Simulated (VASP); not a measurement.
# NbB2: equation of state with LDA

Crystal: NbB2.

```
CELL_PARAMETERS angstrom
3.06075 0.00000 0.00000
-1.53038 2.65069 0.00000
0.00000 0.00000 3.30566
ATOMIC_POSITIONS crystal
Nb 0.00000 0.00000 0.00000
B 0.66667 0.33333 0.50000
B 0.33333 0.66667 0.50000
```

- Program: VASP 6.6.1
- Task: equation of state
- Functional: LDA
- Potentials or basis: VASP PAW LDA potentials, release 64 (Nb_sv, B)
- Cutoff: 520 eV
- k mesh: 8 × 8 × 8
- Occupations: fermi-dirac, width 0.05 eV
- Spin: no spin polarisation
- Ladder: gaps
- Further INCAR settings: ALGO = Fast; EDIFF = 1e-07

```json
{
 "Equilibrium volume": "8.95 Å³/atom",
 "Bulk modulus at fixed shape and positions": "314 GPa",
 "Pressure derivative of the bulk modulus": "4.0 (rough: it moves with the points fitted)"
}
```

Energy against volume, from the lowest point:
```csv
volume (Å³/atom),energy (meV/atom)
8.582,15.51
8.761,3.87
8.940,0.00
9.119,3.16
9.297,12.69
```

All runs of the series together: 5.7 min on 1 thread of Intel(R) Xeon(R) Platinum 8375C CPU @ 2.90GHz (Ice Lake), with other jobs on the host.

Caveat: the cell was scaled at fixed shape and fractional positions, which overstates the stiffness of a crystal with free parameters, most of all of layers and chains.
